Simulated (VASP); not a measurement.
# Li (Fm-3m) in VASP: a series of runs, part 2 of 2

VASP 6.6.1. The steps go on from the part before.

### 4 Single point, SVWN5

This run uses another cell than the first one, of 21.78 Å³/atom, 1.041 times its volume.

INCAR

```
PREC = Accurate
ENCUT = 520
EDIFF = 1E-6
ISMEAR = -1
SIGMA = 0.1
LREAL = F
LASPH = T
NELM = 100
ALGO = Normal
ISIF = 2
LWAVE = F
LCHARG = F
GGA = VW
NBANDS = 8
```

KPOINTS

```
Automatic mesh
0
Gamma
  10 10 10
```

POSCAR

```
Li
1.0
    0.0000000000      2.2165832065      2.2165832065
    2.2165832065      0.0000000000      2.2165832065
    2.2165832065      2.2165832065      0.0000000000
Li
1
Direct
    0.0000000000      0.0000000000      0.0000000000
```

Potentials or basis: VASP PAW PBE potentials, release 64 (Li_sv).

On the command line:

```sh
> cat potpaw_PBE.64/Li_sv/POTCAR > POTCAR
> mpirun -np 1 vasp_std > vasp.out
```

OUTCAR:

```text
PREC = Accurate
   ENCUT = 520
   EDIFF = 1E-6
   ISMEAR = -1
   LREAL = F
   LASPH = T
   NELM = 100
   ISIF = 2
   GGA = VW

 ion  position               nearest neighbor table
   1  0.000  0.000  0.000-

  LATTYP: Found a face centered cubic cell.
 ALAT       =     4.4331664130

  Lattice vectors:

 A1 = (   0.0000000000,   2.2165832065,   2.2165832065)
 A2 = (   2.2165832065,   0.0000000000,   2.2165832065)
 A3 = (   2.2165832065,   2.2165832065,   0.0000000000)

Analysis of symmetry for initial positions (statically):
=====================================================================
 Subroutine PRICEL returns:
 Original cell was already a primitive cell.

 Routine SETGRP: Setting up the symmetry group for a
 face centered cubic supercell.

 Subroutine GETGRP returns: Found 48 space group operations
 (whereof 48 operations were pure point group operations)
 out of a pool of 48 trial point group operations.

The static configuration has the point symmetry O_h .

Analysis of symmetry for dynamics (positions and initial velocities):
[... 152 lines left out ...]
  ---------------------------------------------------
  free energy    TOTEN  =        -2.03282585 eV

  energy without entropy =       -2.01536919  energy(sigma->0) =       -2.02409752

 E-fermi :   0.2696     XC(G=0):  -6.9562

 val. band max:        0.1006817467   @ k =  -0.4000   0.1000   0.0000
 cond. band min:       0.3036949832   @ k =   0.5000   0.3000   0.1000
 fundamental gap:      0.2030132366
 Fermi energy:         0.2695577644

 k-point     1 :       0.0000    0.0000    0.0000
  band No.  band energies     occupation
      1     -45.3306      2.00000
      2      -3.0827      2.00000
      3      13.6246      0.00000
      4      13.6246      0.00000
      5      13.6246      0.00000
      6      17.7589      0.00000
      7      17.7589      0.00000
      8      17.7589      0.00000
[... 243 lines left out ...]
 k-point    24 :       0.4000    0.3000    0.0000
  band No.  band energies     occupation
      1     -45.3145      2.00000
      2      -0.1467      1.96934
      3       7.3225      0.00000
      4       8.5037      0.00000
      5       8.9915      0.00000
      6      12.4484      0.00000
      7      14.8622      0.00000
      8      24.2140      0.00000

 [... further k-points ...]
[... 5 lines left out ...]
  --------------------------------------------------------------------------------------
  -------------------------------------------------------------------------------------
  Total       -0.2318761     -0.2318761     -0.2318761     -0.0000000     -0.0000000      0.0000000
  in kB      -17.0562858    -17.0562858    -17.0562858     -0.0000000     -0.0000000      0.0000000
  external PRESSURE =     -17.0562858 kB  Pullay stress =       0.0000000 kB

 VOLUME and BASIS-vectors are now :
 -----------------------------------------------------------------------------
  energy-cutoff  :      520.00
  volume of cell :       21.78
      direct lattice vectors                 reciprocal lattice vectors
     0.000000000  2.216583207  2.216583207    -0.225572403  0.225572403  0.225572403
     2.216583207  0.000000000  2.216583207     0.225572403 -0.225572403  0.225572403
     2.216583207  2.216583207  0.000000000     0.225572403  0.225572403 -0.225572403

 POSITION                                       TOTAL-FORCE (eV/Angst)
 -----------------------------------------------------------------------------------
      0.00000      0.00000      0.00000         0.000000      0.000000      0.000000
 -----------------------------------------------------------------------------------
    total drift:                               -0.000000     -0.000000     -0.000000

  FREE ENERGIE OF THE ION-ELECTRON SYSTEM (eV)
  ---------------------------------------------------
  free  energy   TOTEN  =        -2.0328258478 eV

  energy  without entropy=       -2.0153691861  energy(sigma->0) =       -2.02409752
```

stdout:

```text
POSCAR found type information on POSCAR Li
 POSCAR found :  1 types and       1 ions
 scaLAPACK will be used
 -----------------------------------------------------------------------------
|                                                                             |
|                                                                             |
|     You enforced a specific xc type in the INCAR file but a different       |
|     I HOPE YOU KNOW WHAT YOU ARE DOING!                                     |
|                                                                             |
 -----------------------------------------------------------------------------

 LDA part: xc-table for (Slater(with rela. corr.)+VWN5), standard interpolation
 POSCAR, INCAR and KPOINTS ok, starting setup
 FFT: planning ... GRIDC
 FFT: planning ... GRID_SOFT
 FFT: planning ... GRID
 WAVECAR not read
 entering main loop
```

Run time: 4.6 s. Hardware: 1 thread of AMD EPYC 7R13 (Zen 3), shared host; peak memory 0.09 GiB.

What came out:

| Property | Result |
| --- | --- |
| Free energy | -2.0328 eV |
| Band gap on the k mesh | none (metal or under the smearing width) |

Levels at points of the mesh, in eV from the Fermi level:
```
           k point  band 1  band 2  band 3  band 4  band 5
(0.00, 0.00, 0.00)  -45.60   -3.35   13.36   13.36   13.36
(0.50, 0.00, 0.00)  -45.59    0.06    2.79   11.78   11.78
(0.50, 0.50, 0.00)  -45.58    1.50    4.56    7.95    7.95
```

Caveat: the cutoff is under 1.25 times the usual one of these potentials, so pressure, stress and relaxed cells hold a basis-set (Pulay) error; the PAW data sets were made with another functional, which shifts forces and pressure a little.

### 5 Overview

```csv
cell,gap on the mesh (eV)
"Fm-3m, 20.93 Å³/atom",none
"Fm-3m, 21.35 Å³/atom",none
"Fm-3m, 21.78 Å³/atom",none
```

Alike in all rows: task single point; level SVWN5; potentials or basis VASP PAW PBE potentials, release 64 (Li_sv); no spin polarisation; k mesh 10 × 10 × 10; cutoff (eV) 520; smearing fermi-dirac 0.1 eV.

Every run on the cell as given and a fine mesh finds a metal.

Caveats: the cutoff is under 1.25 times the usual one of these potentials, so pressure, stress and relaxed cells hold a basis-set (Pulay) error; the PAW data sets were made with another functional, which shifts forces and pressure a little.

Total energies depend on the potentials used, so only differences within one code and one set of settings carry meaning.
